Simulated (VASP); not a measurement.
# NaNiO2 (R-3m) in VASP: single point with PBEsol+U

Aim: the single point of NaNiO2 with PBEsol+U.

Program: VASP 6.6.1. These are calculated values, not measurements. Logs are shortened: lines on timing, memory, paths and dates and some standing lists are left out, and cuts for length are marked.

## 1. The cell of the first run

The structure is trigonal, space group R-3m (No. 166). The conventional cell has a = 2.945 Å, b = 2.945 Å, c = 15.519 Å, α = 90.00°, β = 90.00°, γ = 120.00°. Na (site symmetry -3m) has 6 O at 2.33 Å and 6 Na at 2.95 Å and 6 Ni at 3.10 Å within 3.1 Å. Within 2.6 Å of Ni (site symmetry -3m) lie 6 O at 1.97 Å. O (site symmetry 3m) has 3 Ni at 1.97 Å and 3 Na at 2.33 Å and 3 O at 2.62 Å within 2.7 Å.

## 2. Single point, PBEsol+U, collinear spin, ferromagnetic start

Contents of INCAR:

```
ALGO = Normal ; EDIFF = 1E-7
ENCUT = 520 ; GGA = PS
ISIF = 2 ; ISMEAR = -1
ISPIN = 2 ; LASPH = T
LCHARG = T ; LDAU = T
LDAUJ = 0 0 0 ; LDAUL = -1 2 -1
LDAUPRINT = 1 ; LDAUTYPE = 2
LDAUU = 0 3.6 0 ; LELF = T
LMAXMIX = 4 ; LORBIT = 11
LREAL = F ; LVHAR = T
LWAVE = F ; MAGMOM = 0.01 1.12 -0.03 -0.03
NBANDS = 26 ; NELM = 150
PREC = Accurate ; SIGMA = 0.05
```

Contents of KPOINTS:

```
k-points
0
Gamma
  10 10 10
```

Contents of POSCAR:

```
NaNiO2
1.0
    1.4725919176      0.8502013400      5.1728483878
   -1.4725919176      0.8502013400      5.1728483878
    0.0000000000     -1.7004026800      5.1728483878
Na Ni O
1 1 2
Direct
    0.5000000000      0.5000000000      0.5000000000
    0.0000000000      0.0000000000      0.0000000000
    0.2689656700      0.2689656700      0.2689656700
    0.7310343300      0.7310343300      0.7310343300
```

Potentials or basis: VASP PAW PBE potentials, release 64 (Na_pv, Ni, O).

Command:

```bash
$ cat potpaw_PBE.64/Na_pv/POTCAR potpaw_PBE.64/Ni/POTCAR potpaw_PBE.64/O/POTCAR > POTCAR
$ mpirun -np 1 vasp_std > vasp.out
```

OUTCAR:

```text
EDIFF = 1E-7
   ENCUT = 520
   GGA = PS
   ISIF = 2
   ISMEAR = -1
   ISPIN = 2
   LASPH = T
   LORBIT = 11
   LREAL = F
   NELM = 150
   PREC = Accurate

 ion  position               nearest neighbor table
   1  0.500  0.500  0.500-   3 2.33   4 2.33   3 2.33   3 2.33   4 2.33   4 2.33
   2  0.000  0.000  0.000-   4 1.97   3 1.97   4 1.97   4 1.97   3 1.97   3 1.97
   3  0.269  0.269  0.269-   2 1.97   2 1.97   2 1.97   1 2.33   1 2.33   1 2.33
   4  0.731  0.731  0.731-   2 1.97   2 1.97   2 1.97   1 2.33   1 2.33   1 2.33

  LATTYP: Found a trigonal (rhomboedric) cell.
 ALAT       =     5.4451565375
 COS(alpha) =     0.8537236611

  Lattice vectors:

 A1 = (   1.4725919176,   0.8502013400,   5.1728483878)
 A2 = (  -1.4725919176,   0.8502013400,   5.1728483878)
 A3 = (   0.0000000000,  -1.7004026800,   5.1728483878)

Analysis of symmetry for initial positions (statically):
=====================================================================
 Subroutine PRICEL returns:
 Original cell was already a primitive cell.

 Routine SETGRP: Setting up the symmetry group for a
 trigonal (rhombohedral) supercell.

 Subroutine GETGRP returns: Found 12 space group operations
 (whereof 12 operations were pure point group operations)
 out of a pool of 12 trial point group operations.

The static configuration has the point symmetry D_3d.

Analysis of symmetry for dynamics (positions and initial velocities):
=====================================================================
 Subroutine PRICEL returns:
 Original cell was already a primitive cell.

 Routine SETGRP: Setting up the symmetry group for a
 trigonal (rhombohedral) supercell.

 Subroutine GETGRP returns: Found 12 space group operations
 (whereof 12 operations were pure point group operations)
[... 185 lines left out ...]
  o =  0.8676  v = -0.0000 -0.8596 -0.0000 -0.0000 -0.5110  0.0000  0.0000  0.0000  0.0000  0.0000      0.0000  0.0000  0.0000  0.0000  0.0000  0.0000  0.0000  0.0000  0.0000  0.0000
  o =  0.8676  v =  0.5110 -0.0000 -0.0000  0.8596 -0.0000  0.0000  0.0000  0.0000  0.0000  0.0000      0.0000  0.0000  0.0000  0.0000  0.0000  0.0000  0.0000  0.0000  0.0000  0.0000
  o =  0.9734  v =  0.0000  0.0000  0.0000  0.0000  0.0000  0.0000 -0.0000  1.0000 -0.0000  0.0000      0.0000  0.0000  0.0000  0.0000  0.0000  0.0000  0.0000  0.0000  0.0000  0.0000
  o =  0.9754  v = -0.0000  0.5110 -0.0000  0.0000 -0.8596  0.0000  0.0000  0.0000  0.0000  0.0000      0.0000  0.0000  0.0000  0.0000  0.0000  0.0000  0.0000  0.0000  0.0000  0.0000
  o =  0.9754  v =  0.8596  0.0000 -0.0000 -0.5110 -0.0000  0.0000  0.0000  0.0000  0.0000  0.0000      0.0000  0.0000  0.0000  0.0000  0.0000  0.0000  0.0000  0.0000  0.0000  0.0000
  o =  0.9757  v =  0.0000  0.0000  1.0000 -0.0000 -0.0000  0.0000  0.0000  0.0000  0.0000  0.0000      0.0000  0.0000  0.0000  0.0000  0.0000  0.0000  0.0000  0.0000  0.0000  0.0000
  o =  0.9768  v =  0.0000  0.0000  0.0000  0.0000  0.0000  0.0000 -0.6256 -0.0000 -0.0000  0.7801      0.0000  0.0000  0.0000  0.0000  0.0000  0.0000  0.0000  0.0000  0.0000  0.0000
  o =  0.9768  v =  0.0000  0.0000  0.0000  0.0000  0.0000 -0.7801  0.0000  0.0000  0.6256  0.0000      0.0000  0.0000  0.0000  0.0000  0.0000  0.0000  0.0000  0.0000  0.0000  0.0000

 number of electron      29.0000008 magnetization       1.0001751

 Free energy of the ion-electron system (eV)
  ---------------------------------------------------
  ext. energy  EPLUGINS =         0.00000000
  ---------------------------------------------------
  free energy    TOTEN  =       -20.84545483 eV

  energy without entropy =      -20.82693788  energy(sigma->0) =      -20.83619635

 E-fermi :   4.4956     XC(G=0): -11.5997

 val. band max:        4.4844807816   @ k =  -0.4000   0.5000   0.1000
 cond. band min:       4.4982091939   @ k =  -0.4000   0.4000   0.1000
 fundamental gap:      0.0137284123
 Fermi energy:         4.4956357357

 spin component 1

 k-point     1 :       0.0000    0.0000    0.0000
  band No.  band energies     occupation
      1     -17.6872      1.00000
      2     -17.4942      1.00000
      3     -17.4942      1.00000
      4     -14.4097      1.00000
      5     -12.5814      1.00000
      6      -1.8681      1.00000
[... 1385 lines left out ...]
     25      24.0714      0.00000
     26      24.4173      0.00000

 [... further k-points ...]

------------------------ aborting loop because EDIFF is reached ----------------------------------------

  FORCE on cell =-STRESS in cart. coord.  units (eV):
  Direction    XX          YY          ZZ          XY          YZ          ZX
  --------------------------------------------------------------------------------------
  -------------------------------------------------------------------------------------
  Total       -0.6094796     -0.6094796     -0.1188873      0.0000000     -0.0000000      0.0000000
  in kB      -25.1295398    -25.1295398     -4.9018574      0.0000000     -0.0000000      0.0000000
  external PRESSURE =     -18.3869790 kB  Pullay stress =       0.0000000 kB

 VOLUME and BASIS-vectors are now :
 -----------------------------------------------------------------------------
  energy-cutoff  :      520.00
  volume of cell :       38.86
      direct lattice vectors                 reciprocal lattice vectors
     1.472591918  0.850201340  5.172848388     0.339537379  0.196031997  0.064439030
    -1.472591918  0.850201340  5.172848388    -0.339537379  0.196031997  0.064439030
     0.000000000 -1.700402680  5.172848388     0.000000000 -0.392063994  0.064439030

 POSITION                                       TOTAL-FORCE (eV/Angst)
 -----------------------------------------------------------------------------------
      0.00000      0.00000      7.75927         0.000000      0.000000      0.000000
      0.00000      0.00000      0.00000        -0.000000      0.000000      0.000000
      0.00000      0.00000      4.17396        -0.000000      0.000000      0.241679
      0.00000      0.00000     11.34459        -0.000000     -0.000000     -0.241679
 -----------------------------------------------------------------------------------
    total drift:                                0.000000     -0.000000      0.000000

  FREE ENERGIE OF THE ION-ELECTRON SYSTEM (eV)
  ---------------------------------------------------
  free  energy   TOTEN  =       -20.8454548293 eV

  energy  without entropy=      -20.8269378775  energy(sigma->0) =      -20.83619635

 total charge

# of ion       s       p       d       tot
------------------------------------------
    1        0.073   6.013   0.000   6.087
    2        0.423   0.603   8.256   9.283
    3        1.561   3.391   0.000   4.952
    4        1.561   3.391   0.000   4.952
--------------------------------------------------
tot          3.620  13.399   8.256  25.274

 magnetization (x)

# of ion       s       p       d       tot
------------------------------------------
    1        0.005   0.003   0.000   0.008
    2        0.004   0.006   1.037   1.046
    3        0.010  -0.041   0.000  -0.030
    4        0.010  -0.041   0.000  -0.030
--------------------------------------------------
tot          0.029  -0.072   1.037   0.994
```

OSZICAR:

```text
N       E                     dE             d eps       ncg     rms          rms(c)
DAV:   1     0.264318448640E+03    0.26432E+03   -0.13705E+04 12498   0.144E+03
DAV:   2    -0.399674307882E+00   -0.26472E+03   -0.24010E+03 12518   0.367E+02
DAV:   3    -0.250725099805E+02   -0.24673E+02   -0.24086E+02 13694   0.116E+02
DAV:   4    -0.255490704799E+02   -0.47656E+00   -0.47510E+00 13968   0.165E+01
DAV:   5    -0.255577512182E+02   -0.86807E-02   -0.86796E-02 14448   0.219E+00    0.260E+01
DAV:   6    -0.251271260490E+02    0.43063E+00   -0.97656E+01 15514   0.104E+02    0.365E+01
DAV:   7    -0.204951278405E+02    0.46320E+01   -0.24392E+01 13422   0.663E+01    0.988E+00
DAV:   8    -0.207602109575E+02   -0.26508E+00   -0.13075E+00 13394   0.838E+00    0.525E+00
DAV:   9    -0.208169809296E+02   -0.56770E-01   -0.67854E-02 14178   0.337E+00    0.217E+00
DAV:  10    -0.208405960702E+02   -0.23615E-01   -0.33070E-02 14860   0.171E+00    0.718E-01
DAV:  11    -0.208446878293E+02   -0.40918E-02   -0.75510E-03 15694   0.168E+00    0.208E-01
DAV:  12    -0.208453362997E+02   -0.64847E-03   -0.35089E-03 13402   0.449E-01    0.107E-01
DAV:  13    -0.208454347073E+02   -0.98408E-04   -0.21484E-04 15406   0.224E-01    0.553E-02
DAV:  14    -0.208454512913E+02   -0.16584E-04   -0.50051E-05 14906   0.599E-02    0.206E-02
DAV:  15    -0.208454542387E+02   -0.29474E-05   -0.50391E-06 13126   0.248E-02    0.776E-03
DAV:  16    -0.208454547592E+02   -0.52055E-06   -0.10433E-06 13848   0.113E-02    0.413E-03
DAV:  17    -0.208454548293E+02   -0.70129E-07   -0.16554E-07 10932   0.323E-03
   1 F= -.20845455E+02 E0= -.20836196E+02  d E =-.185170E-01  mag=     1.0000
```

stdout:

```text
POSCAR found type information on POSCAR NaNiO
 POSCAR found :  3 types and       4 ions
 scaLAPACK will be used
 -----------------------------------------------------------------------------
|                                                                             |
|                                                                             |
|     You enforced a specific xc type in the INCAR file but a different       |
|     I HOPE YOU KNOW WHAT YOU ARE DOING!                                     |
|                                                                             |
 -----------------------------------------------------------------------------

 LDA part: xc-table for (Slater+PW92), standard interpolation
 POSCAR, INCAR and KPOINTS ok, starting setup
 FFT: planning ... GRIDC
 FFT: planning ... GRID_SOFT
 FFT: planning ... GRID
 WAVECAR not read
 entering main loop
```

Wall time 5.7 min (1 thread of Intel Xeon 6975P-C (Granite Rapids), shared host); peak memory 0.41 GiB.

What came out:

```yaml
Free_energy: -20.8455 eV
Pressure: -1.8 GPa
Largest_force: 0.242 eV/Å
Band_gap_on_the_k_mesh: zero (filled and empty bands overlap)
Net_moment: 1.00 μB per cell
Site_moments: Na +0.01; Ni +1.05; O -0.03 μB
Valence_electrons_inside_the_program's_atomic_spheres: Na 6.09; Ni 9.28; O 4.95
```

Forces in eV/Å, atoms in the order of the input:
```
Na   0.000  0.000  0.000
Ni   0.000  0.000  0.000
O    0.000  0.000  0.242
O    0.000  0.000 -0.242
```

Stress tensor (GPa, compression positive):
```
-2.51  0.00  0.00
 0.00 -2.51  0.00
 0.00  0.00 -0.49
```

Levels at points of the mesh, in eV from the Fermi level:
Spin up:
| k point | band 11 | band 12 | band 13 | band 14 | band 15 | band 16 | band 17 | band 18 | band 19 | band 20 |
| --- | --- | --- | --- | --- | --- | --- | --- | --- | --- | --- |
| (0.00, 0.00, 0.00) | -2.08 | -1.57 | -1.43 | -1.43 | 0.59 | 0.59 | 4.10 | 8.06 | 10.18 | 16.74 |
| (0.50, 0.00, 0.00) | -3.13 | -2.85 | -2.75 | -2.37 | -0.17 | 0.52 | 9.00 | 9.40 | 10.54 | 11.48 |
| (0.50, 0.50, 0.00) | -3.13 | -2.85 | -2.45 | -2.42 | 0.06 | 0.53 | 7.70 | 9.54 | 10.25 | 12.59 |
| (0.50, 0.50, 0.50) | -2.89 | -1.78 | -1.49 | -1.49 | 0.64 | 0.64 | 6.09 | 6.73 | 9.71 | 16.10 |
Spin down:
| k point | band 10 | band 11 | band 12 | band 13 | band 14 | band 15 | band 16 | band 17 | band 18 | band 19 |
| --- | --- | --- | --- | --- | --- | --- | --- | --- | --- | --- |
| (0.00, 0.00, 0.00) | -2.44 | -1.53 | -1.52 | -1.52 | -1.49 | 2.44 | 2.44 | 4.18 | 8.12 | 10.34 |
| (0.50, 0.00, 0.00) | -2.92 | -2.71 | -2.13 | -2.03 | -1.74 | 2.01 | 2.37 | 9.11 | 9.48 | 10.58 |
| (0.50, 0.50, 0.00) | -2.92 | -2.40 | -2.13 | -2.01 | -1.84 | 2.16 | 2.38 | 7.77 | 9.64 | 10.42 |
| (0.50, 0.50, 0.50) | -2.43 | -2.43 | -1.59 | -1.59 | -1.30 | 2.48 | 2.48 | 6.15 | 6.86 | 9.80 |

Eigenvalues of the final occupation matrices:
```tsv
site	spin	trace	eigenvalues
site 2 d	1	4.66	0.87 0.87 0.98 0.98 0.98
site 2 d	2	3.63	0.35 0.35 0.97 0.98 0.98
```

Caveat: the PAW data sets were made with another functional, which shifts forces and pressure a little; a cell with one magnetic atom can't hold antiferromagnetic order, which such compounds often take.
